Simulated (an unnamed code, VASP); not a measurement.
# Cross-check of C (Diamond) between VASP and the unnamed code

One calculation is typed for both programs; each brings its own data sets. How far apart do they land? The cell is taken from a series of runs on this material, whose earlier steps may have relaxed, scaled, displaced or heated it; both programs get it as it stands.

Method: plane waves, with VASP 6.6.1 beside it; PBE, in the unnamed code.

## Step 1: The starting structure

It takes space group Imma (No. 74, orthorhombic). Conventional cell: a = 2.425 Å, b = 2.527 Å, c = 3.589 Å, α = 90.00°, β = 90.00°, γ = 90.00°. C has 4 C at 1.51 to 1.55 Å nearest.

Coordinates:

```cif
data_structure
_symmetry_space_group_name_H-M 'Imma'
_symmetry_Int_Tables_number 74
_cell_length_a 2.4245
_cell_length_b 2.5265
_cell_length_c 3.5890
_cell_angle_alpha 90.000
_cell_angle_beta 90.000
_cell_angle_gamma 90.000
_cell_volume 21.99
loop_
_atom_site_label
_atom_site_type_symbol
_atom_site_symmetry_multiplicity
_atom_site_Wyckoff_symbol
_atom_site_fract_x
_atom_site_fract_y
_atom_site_fract_z
_atom_site_occupancy
C1 C 4 e 0.00000 0.75000 0.62436 1
```

## Step 2: VASP: zone-centre phonons, PBE, pair 1

Second derivatives magnify differences that forces hide, and they need a tight electronic threshold.

Lines of VASP's logs that name or quote its potential files are left out.

File INCAR:

```
SYSTEM = C
PREC = Accurate
ENCUT = 600
EDIFF = 1E-08
NELM = 120
ISMEAR = 0
SIGMA = 0.01
LREAL = .FALSE.
ALGO = Normal
GGA = PE
NBANDS = 10
LORBIT = 11
LWAVE = .FALSE.
LCHARG = .FALSE.
ISIF = 2
IBRION = 8
LASPH = .TRUE.
GGA_COMPAT = .FALSE.
EFERMI = MIDGAP
KPAR = 2
```

File POSCAR:

```
C
1.0
   -0.0360734746      1.7504554612      1.7945247977
    1.7504554612     -0.0360734746      1.7945247977
    1.7143819866      1.7143819866      0.0000000000
C
2
Direct
    0.4993608821      0.4993608821      0.5006391179
    0.7506391179      0.7506391179      0.7493608821
```

File KPOINTS:

```
Automatic mesh
0
Gamma
12 12 12
0 0 0
```

Potentials, in the order of the species: C (PBE family, release 64).

The run is started by

```console
> mpirun -np 2 vasp_std
```

Numbers of over 12 decimals in the logs are rounded to 6 here.

Log:

```text
[banner, memory and clock lines left out]
running    2 mpi-ranks, on    1 nodes
 distrk:  each k-point on    1 cores,    2 groups
 distr:  one band on    1 cores,    1 groups

 POSCAR found type information on POSCAR C
 POSCAR found :  1 types and       2 ions
 LDA part: xc-table for (Slater+PW92), standard interpolation
 POSCAR, INCAR and KPOINTS ok, starting setup
 FFT: planning ... GRIDC
 FFT: planning ... GRID_SOFT
 FFT: planning ... GRID
 WAVECAR not read
 entering main loop
       N       E                     dE             d eps       ncg     rms          rms(c)
DAV:   1     0.254201703356E+01    0.25420E+01   -0.53139E+03  5922   0.865E+02
DAV:   2    -0.184481913248E+02   -0.20990E+02   -0.20249E+02  7794   0.138E+02
DAV:   3    -0.188215082245E+02   -0.37332E+00   -0.37240E+00  6662   0.148E+01
DAV:   4    -0.188222225600E+02   -0.71434E-03   -0.71431E-03  6062   0.738E-01
DAV:   5    -0.188222234122E+02   -0.85216E-06   -0.85216E-06  6398   0.255E-02    0.577E+00
DAV:   6    -0.182938607809E+02    0.52836E+00   -0.29669E-01  5878   0.412E+00    0.344E+00
DAV:   7    -0.181164624265E+02    0.17740E+00   -0.35481E-01  6208   0.457E+00    0.806E-01
DAV:   8    -0.181182710064E+02   -0.18086E-02   -0.84897E-03  5948   0.758E-01    0.439E-02
DAV:   9    -0.181182997423E+02   -0.28736E-04   -0.64889E-05  6840   0.701E-02    0.242E-02
DAV:  10    -0.181183202478E+02   -0.20505E-04   -0.15174E-05  5970   0.378E-02    0.490E-03
DAV:  11    -0.181183204248E+02   -0.17706E-06   -0.49372E-07  7124   0.710E-03    0.125E-03
DAV:  12    -0.181183204334E+02   -0.86267E-08   -0.23782E-08  6184   0.146E-03
   1 F= -.18118320E+02 E0= -.18118320E+02  d E =0.000000E+00
 Linear response reoptimize wavefunctions to high precision
DAV:   1    -0.181183204220E+02    0.11462E-07   -0.18263E-09  6084   0.409E-04
DAV:   2    -0.181183204220E+02   -0.32969E-11   -0.37946E-12  3138   0.194E-05
 Linear response DOF=           2
 Linear response progress:
  Degree of freedom:   1/  2
       N       E                     dE             d eps       ncg     rms          rms(c)
RMM:   1    -0.121786025807E+00   -0.12179E+00   -0.24924E-02 42839   0.206E+00
RMM:   2    -0.111736771356E+00    0.10049E-01   -0.17203E-03 26492   0.389E-01    0.184E-01
RMM:   3    -0.112005399306E+00   -0.26863E-03   -0.16642E-04 26314   0.106E-01    0.101E-01
RMM:   4    -0.112831528021E+00   -0.82613E-03   -0.20043E-04 26238   0.112E-01    0.141E-02
RMM:   5    -0.112780969122E+00    0.50559E-04   -0.22141E-06 28562   0.156E-02    0.111E-03
RMM:   6    -0.112779764378E+00    0.12047E-05    0.26697E-08 28615   0.104E-03    0.546E-04
RMM:   7    -0.112775921136E+00    0.38432E-05   -0.79024E-09 29183   0.592E-04    0.833E-05
RMM:   8    -0.112775879722E+00    0.41413E-07    0.12767E-08 29985   0.111E-04    0.147E-05
RMM:   9    -0.112775689352E+00    0.19037E-06    0.14300E-08 30266   0.454E-05    0.377E-06
RMM:  10    -0.112775692752E+00   -0.33997E-08    0.13989E-08 27440   0.302E-05    0.352E-07
 first order change of Fermi-energy   0.33646E-04
 force on displaced ion       1 direction 1 : -39.860  -3.019   0.001
 Linear response progress:
  Degree of freedom:   2/  2
       N       E                     dE             d eps       ncg     rms          rms(c)
RMM:   1    -0.120260878234E+00   -0.12026E+00   -0.81375E-03 13292   0.206E+00
RMM:   2    -0.111835753778E+00    0.84251E-02   -0.19535E-03  8550   0.387E-01    0.188E-01
RMM:   3    -0.112062671525E+00   -0.22692E-03   -0.19428E-04  8447   0.111E-01    0.104E-01
RMM:   4    -0.112878138910E+00   -0.81547E-03   -0.21704E-04  8352   0.114E-01    0.150E-02
RMM:   5    -0.112872122915E+00    0.60160E-05   -0.22190E-06  9126   0.132E-02    0.628E-03
RMM:   6    -0.112840948275E+00    0.31175E-04   -0.28737E-07  8906   0.490E-03    0.503E-04
RMM:   7    -0.112839651654E+00    0.12966E-05   -0.10663E-08  9372   0.368E-04    0.202E-04
RMM:   8    -0.112838476717E+00    0.11749E-05   -0.73655E-09  9314   0.226E-04    0.225E-05
RMM:   9    -0.112838335039E+00    0.14168E-06   -0.43661E-09  9663   0.525E-05    0.464E-06
RMM:  10    -0.112838354699E+00   -0.19661E-07   -0.14497E-09  9435   0.257E-05    0.205E-06
RMM:  11    -0.112838358528E+00   -0.38291E-08   -0.11113E-09  8565   0.218E-05    0.117E-07
 first order change of Fermi-energy  -0.81798E+01
 force on displaced ion       1 direction 3 :  -0.000  -0.000 -39.028
 Linear response finished
```

Hardware: 2 MPI ranks of AMD EPYC 9R45 (Zen 5), shared host.

Parts of OUTCAR (step 2):

```text
ion  position               nearest neighbor table
   1  0.499  0.499  0.501-   2 1.51   2 1.51   2 1.55   2 1.55
   2  0.751  0.751  0.749-   1 1.51   1 1.51   1 1.55   1 1.55

  LATTYP: Found a body centered orthorhombic cell.
 ALAT       =     2.4245022565
 B/A-ratio  =     1.0420833570
 C/A-ratio  =     1.4803242957

 Subroutine GETGRP returns: Found  8 space group operations
 (whereof  4 operations were pure point group operations)

The static configuration has the point symmetry C_2v.
 The point group associated with its full space group is D_2h.

 Found    280 irreducible k-points:

   k-points           NKPTS =    280   k-points in BZ     NKDIM =    280   number of bands    NBANDS=     10

   dimension x,y,z NGX =    20 NGY =   20 NGZ =   20
   dimension x,y,z NGXF=    40 NGYF=   40 NGZF=   40

   ENCUT  =  600.0 eV  44.10 Ry    6.64 a.u.   5.01  5.01  4.84*2*pi/ulx,y,z

   NELECT =       8.0000    total number of electrons

 k-points in reciprocal lattice and weights: Automatic mesh
   0.00000000  0.00000000  0.00000000       0.001
   0.08333333  0.00000000  0.00000000       0.002
   0.16666667  0.00000000  0.00000000       0.002
   0.25000000  0.00000000  0.00000000       0.002
   0.33333333  0.00000000  0.00000000       0.002
   0.41666667  0.00000000  0.00000000       0.002
   0.50000000  0.00000000  0.00000000       0.001
   0.08333333  0.08333333  0.00000000       0.001
   0.16666667  0.08333333  0.00000000       0.002
[...]
0.25000000  0.25000000  0.50000000       0.001
  -0.25000000  0.25000000  0.50000000       0.001

 average (electrostatic) potential at core
       1 -44.9300       2 -44.9300

  Total        1.7603097      1.7603097      0.0052729      1.7644843      0.0000000      0.0000000
  in kB      256.5680457    256.5680457      0.7685286    257.1764982      0.0000000      0.0000000
  external PRESSURE =     171.3015400 kB  Pullay stress =       0.0000000 kB

  energy-cutoff  :      600.00
  volume of cell :       10.99
      direct lattice vectors                 reciprocal lattice vectors
    -0.036073475  1.750455461  1.794524798    -0.279872321  0.279872321  0.278625294
     1.750455461 -0.036073475  1.794524798     0.279872321 -0.279872321  0.278625294
     1.714381987  1.714381987  0.000000000     0.291650288  0.291650288 -0.278625294

 POSITION                                       TOTAL-FORCE (eV/Angst)
 -----------------------------------------------------------------------------------
      1.71438      1.71438      1.79223         0.000000      0.000000     -0.012030
      2.57157      2.57157      2.69408        -0.000000     -0.000000      0.012030
 -----------------------------------------------------------------------------------
    total drift:                               -0.000000     -0.000000      0.000000

 Eigenvectors and eigenvalues of the dynamical matrix
 ----------------------------------------------------

   1 f  =   41.773206 THz   262.468796 2PiTHz 1393.404178 cm-1   172.760022 meV
             X         Y         Z           dx          dy          dz
      1.714382  1.714382  1.792231     0.500000    0.500000    0.000000
      2.571573  2.571573  2.694081    -0.500000   -0.500000    0.000000

   2 f  =   39.853278 THz   250.405533 2PiTHz 1329.362273 cm-1   164.819842 meV
             X         Y         Z           dx          dy          dz
      1.714382  1.714382  1.792231     0.000000    0.000000    0.707107
      2.571573  2.571573  2.694081    -0.000000    0.000000   -0.707107

   3 f  =   38.720590 THz   243.288639 2PiTHz 1291.579842 cm-1   160.135419 meV
             X         Y         Z           dx          dy          dz
      1.714382  1.714382  1.792231    -0.500000    0.500000    0.000000
      2.571573  2.571573  2.694081     0.500000   -0.500000    0.000000

   4 f  =    0.000000 THz     0.000001 2PiTHz    0.000006 cm-1     0.000001 meV
             X         Y         Z           dx          dy          dz
      1.714382  1.714382  1.792231    -0.703400   -0.072312    0.000000
      2.571573  2.571573  2.694081    -0.703400   -0.072312    0.000000

   5 f  =    0.000000 THz     0.000000 2PiTHz    0.000000 cm-1     0.000000 meV
             X         Y         Z           dx          dy          dz
      1.714382  1.714382  1.792231     0.000000    0.000000    0.707107
      2.571573  2.571573  2.694081    -0.000000    0.000000    0.707107

   6 f/i=    0.000000 THz     0.000003 2PiTHz    0.000016 cm-1     0.000002 meV
             X         Y         Z           dx          dy          dz
      1.714382  1.714382  1.792231    -0.072312    0.703400    0.000000
      2.571573  2.571573  2.694081    -0.072312    0.703400    0.000000

 ELASTIC MODULI CONTR FROM IONIC RELAXATION (kBar)
 Direction    XX          YY          ZZ          XY          YZ          ZX
 --------------------------------------------------------------------------------
 XX         -11.5929    -11.5929    -17.3956    -29.4450     -0.0000     -0.0000
 YY         -11.5929    -11.5929    -17.3956    -29.4450     -0.0000     -0.0000
 ZZ         -17.3956    -17.3956    -26.1028    -44.1833     -0.0000     -0.0000
 XY         -29.4450    -29.4450    -44.1833    -74.7877     -0.0000     -0.0000
 YZ          -0.0000     -0.0000     -0.0000     -0.0000   -114.1005    -96.6348
 ZX          -0.0000     -0.0000     -0.0000     -0.0000    -96.6348   -111.4992
 --------------------------------------------------------------------------------
```

The gap is read on the k-mesh alone, so it is an upper bound where the band edges lie off the mesh. Energies printed during the response cycles are not total energies of the cell.

## Step 3: unnamed code: zone-centre phonons, PBE, pair 1

The unnamed code runs on its PAW soft_1 files.

The same cell, functional and mesh now go to the unnamed code, which takes its cutoff from its data sets.

File input.yaml:

```yaml
crystal:
  lattice:
    - [-0.0360734746, 1.7504554612, 1.7945247977]
    - [1.7504554612, -0.0360734746, 1.7945247977]
    - [1.7143819866, 1.7143819866, 0.0]
  atoms:
    - { symbol: C, position: [0.4993608821, 0.4993608821, 0.5006391179] }
    - { symbol: C, position: [0.7506391179, 0.7506391179, 0.7493608821] }
kpoints:
  mp_grid: { grid: [12, 12, 12] }
hamiltonian:
  xc: pbe
  pseudopotentials: { kind: paw, paw: { folder: soft_1 } }
scf:
  occupations: { method: fixed }
output:
  eigenvalues: true
phonons:
  method: dfpt
```

The run is started by

```console
> dft run input.yaml --threads 4 --pin off --max-ram 10240MiB --backend cpu --events-out ev --progress --plain --runs-dir out
```

Log:

```text
zone centre: on kpoints.mp_grid the ground state, and the responses unless they are solved on pairs of k-points, stand on 476 of the mesh's 1728 k-points, reduced under 2 symmetry operations, with k and −k counted as one. Each operation leaves every solved displacement unchanged or reverses it
Engine: dft, x86_64-unknown-linux-gnu
Pseudopotentials: kind: paw
Pseudopotential: C, paw, valence charge 4, recommended cutoff 420 eV (normal), soft_1/C.paw
Functional definition: PBE
  parameter kappa = 0.804
  parameter beta = 0.066725
  exchange = pbe_x(kappa = kappa, mu = beta*pi^2/3)
  correlation = pbe_c(beta = beta)
Crystal: 2 atoms, lattice volume = 10.993 Å³
Basis set: ecut = 420 eV, 213 PW (Γ), exchange–correlation on 40×40×40 points (8 copies of the dense FFT grid, shifted against one another)
Bands: 8, of which v1, the nominal top of the filled ones, is band 4 counted from 1 (3 counted from 0)
Symmetry: 8 space group operations
k-points: 476 of 1728 (irreducible under 2 space group operations, time reversal used)
Non-local potential: C, projectors of the file, l = 0: 2, l = 1: 2, l = 2: 1
PAW form: soft (Blöchl's): semilocal exchange-correlation on the pseudo side does not see the compensation charge
PAW one-centre angular grid: C, 110 points (default); XC on 64 Gauss nodes
Initial density: superposition of atomic densities (chi_scale 0.1, normalization cell)
Initial wavefunctions: pseudopotential atomic-orbital guess
Functional: x = pbe(κ = 0.804, μ = 0.219515), c = pbe(β = 0.066725)
SCF iter   1: F=—  HF=-502.155410 eV  |F-HF|=—  |Δ(HF+E_count)|=         —  Δρ=1.47e-1  dr2=1.66e0  ethr=3.10e-3  ⟨swp⟩=3.9  Hψ=21936  notcnv=0  defer=843
preconditioner: auto → none  [insulator: Δε(μ)=4.561 eV  Ē_g=20.081 eV  n_scr=0 (ndim 8)  ℏωp=31.7 eV  f_vac=0.000  ε∞_Penn≈3.5]
SCF iter   2: F=—  HF=-501.602064 eV  |F-HF|=—  |Δ(HF+E_count)|=   5.53e-1  Δρ=5.81e-2  dr2=2.32e-1  ethr=3.10e-3  ⟨swp⟩=2.7  Hψ=10336  notcnv=0  defer=781
SCF iter   3: F=—  HF=-501.544138 eV  |F-HF|=—  |Δ(HF+E_count)|=   5.79e-2  Δρ=6.15e-3  dr2=1.32e-3  ethr=2.89e-3  ⟨swp⟩=3.0  Hψ=6745  notcnv=0  defer=871
SCF iter   4: F=—  HF=-501.544664 eV  |F-HF|=—  |Δ(HF+E_count)|=   5.26e-4  Δρ=2.74e-4  dr2=3.41e-6  ethr=1.65e-5  ⟨swp⟩=2.9  Hψ=5910  notcnv=0  defer=952
SCF iter   5: F=—  HF=-501.544666 eV  |F-HF|=—  |Δ(HF+E_count)|=   1.18e-6  Δρ=3.65e-5  dr2=3.61e-8  ethr=4.26e-8  ⟨swp⟩=2.0  Hψ=5681  notcnv=0  defer=254
SCF iter   6: F=—  HF=-501.544666 eV  |F-HF|=—  |Δ(HF+E_count)|=   2.35e-7  Δρ=3.76e-6  dr2=1.03e-9  ethr=4.52e-10  ⟨swp⟩=2.1  Hψ=5579  notcnv=0  defer=54
SCF iter   7: F=-501.544666 eV  HF=-501.544666 eV  |F-HF|=9.09e-13  |Δ(HF+E_count)|=  2.84e-10  Δρ=5.91e-7  dr2=1.44e-11  ethr=1.25e-12  ⟨swp⟩=7.3  Hψ=20243  notcnv=0
SCF 1 converged in 7 iterations: F = -501.544666 eV  dr2 = 1.44e-11
  greatest PAW one-centre occupation: 0.651 electrons in one spin orbital (limit 2), on the C atom at site 1 (counted from 0), in its partial waves of l = 0
DFPT response loops at Γ: preconditioner auto → none (the input reference at scf.mixing.eps_inf says where Resta's filter doesn't serve); β = 0.50; Broyden in place of MSR1
SCF converged after 7 iterations
Free energy (F): -501.544666 eV
Harris-Foulkes:  -501.544666 eV  (|F-HF|=9.09e-13)
Internal energy: -501.544666 eV  (E = F + TS)
E sigma→0 (E₀):  -501.544666 eV
Fermi energy:    14.179557 eV
--- Per-component energies (eV) ---
  E_band       = 38.016759
  E_kinetic    = 181.998352
  E_local      = -108.031209  (includes V_loc(G=0)·N_el)
  E_nonlocal   = 46.092554
  E_hartree    = 26.056905
  E_xc         = -95.973557
  E_vxc        = -118.573191  (∫ρ·V_xc dr)
  E_paw        = -200.104405  (= ΣΔE_a)
  E_vpaw       = -15.583580  (= ΣTr[D̂ρ^β])
  E_aug_tail   = 0.000044  (compensation charges beyond the density's cutoff)
  E_ewald      = -351.583350
  E_smearing   = -0.000000  (= −TS)
  E_closure    = -0.000000  (closes the sum)
  Σ components = -501.544666   (vs F -501.544666, Δ=0.00e0)
--- Band table (eV; the first three rows and the last of 476) ---
  k-point 0: bands = ["-7.9957", "13.6280", "13.9524", "14.1796", "18.9286", "19.7264", "20.1004", "28.0001"]
  k-point 1: bands = ["-7.7931", "12.7829", "13.4919", "13.5923", "19.4225", "20.2519", "20.5921", "28.1577"]
  k-point 2: bands = ["-7.1877", "10.3232", "12.6443", "12.8463", "20.4779", "21.2279", "21.4403", "28.5794"]
  k-point 475: bands = ["0.4479", "0.8607", "7.2221", "8.1586", "18.3074", "20.0562", "31.0337", "31.1648"]
--- Phonons (Γ-DFPT): 2 representative perturbations + reference, on 476 of 1728 k-points (Σ response iterations 6) ---
  k mesh reduced under 2 symmetry operations, with k and −k counted as one. Each operation leaves every solved displacement unchanged or reverses it
  ASR residual: 3.694e-5 → 0.000e0 eV/Å²; symmetrization residual: 1.397e-13 eV/Å²
  ASR residual per site (eV/Å²): 3.69e-5 3.69e-5
  Γ frequencies (cm⁻¹): 0.00 0.00 0.00 1287.56 1324.76 1389.08
  non-analytic LO–TO correction: not included (Born effective charges unavailable; polar crystals: no LO–TO splitting at Γ)
```

It took 6.9 s on 4 threads of Intel Xeon at 2.50GHz (Skylake/Cascade Lake), shared host; peak memory 0.42 GiB.

## Step 4: Side by side

Known differences besides the potentials themselves: fixed occupations in the unnamed code, narrow Gaussian smearing in VASP; the cutoff is 420 eV in the unnamed code and 600 eV in VASP. Total energies have different zeros and are not compared.

Compared:

| quantity | unnamed code | VASP | difference |
| --- | --- | --- | --- |
| optical mode 1 (cm⁻¹) | 1287.6 | 1291.6 | -0.31 % |
| optical mode 2 (cm⁻¹) | 1324.8 | 1329.4 | -0.35 % |
| optical mode 3 (cm⁻¹) | 1389.1 | 1393.4 | -0.31 % |

Modes are paired by rising frequency, not by their patterns, so a pair may set unlike modes beside each other; they are those without the splitting of longitudinal modes.

## Step 5: unnamed code: zone-centre phonons, PBE, pair 2

Second derivatives magnify differences that forces hide, and they need a tight electronic threshold. The cell compared in this pair holds 11.09 Å³, against 10.99 Å³ for the pair before.

The cell is taken from a series of runs on this material, whose earlier steps may have relaxed, scaled, displaced or heated it; both programs get it as it stands.

input.yaml, the sections that differ from step 3:

```yaml
crystal:
  lattice:
    - [-0.0270798852, 1.7593200175, 1.792269003]
    - [1.7593200175, -0.0270798852, 1.792269003]
    - [1.7322401323, 1.7322401323, 0.0]
  atoms:
    - { symbol: C, position: [0.4995626836, 0.4995626836, 0.5004373164] }
    - { symbol: C, position: [0.7504373164, 0.7504373164, 0.7495626836] }
# kpoints, hamiltonian, scf, output, phonons: as in step 3
```

Log:

```text
[...]
Crystal: 2 atoms, lattice volume = 11.092 Å³
Basis set: ecut = 420 eV, 213 PW (Γ), exchange–correlation on 40×40×40 points (8 copies of the dense FFT grid, shifted against one another)
Bands: 8, of which v1, the nominal top of the filled ones, is band 4 counted from 1 (3 counted from 0)
Symmetry: 8 space group operations
k-points: 476 of 1728 (irreducible under 2 space group operations, time reversal used)
[...]
SCF converged after 7 iterations
Free energy (F): -501.576164 eV
[...]
Internal energy: -501.576164 eV  (E = F + TS)
E sigma→0 (E₀):  -501.576164 eV
Fermi energy:    13.932154 eV
[...]
--- Band table (eV; the first three rows and the last of 476) ---
[...]
ASR residual: 3.419e-5 → 0.000e0 eV/Å²; symmetrization residual: 2.617e-13 eV/Å²
  ASR residual per site (eV/Å²): 3.42e-5 3.42e-5
  Γ frequencies (cm⁻¹): 0.00 0.00 0.00 1287.53 1315.38 1365.03
[...]
```

Wall time 7.3 s (4 threads of Intel Xeon at 2.50GHz (Skylake/Cascade Lake), shared host); peak memory 0.43 GiB.

(Part 1 of 2 ends here.)

[Lines on the potential files, build, host, timing and source positions are cut from VASP's logs without a mark.]

[Logs are printed without paths, hosts, clocks, repeated set-up lines and the standing remarks that a program may print on its own settings, such as how far it seeks lower states.]

[Hosts, paths, dates, database ids (printed as entryN), source tags and the programs' standing remarks are cut or masked in the printed files.]

[VASP runs that did not converge can be left out without a line of their own.]
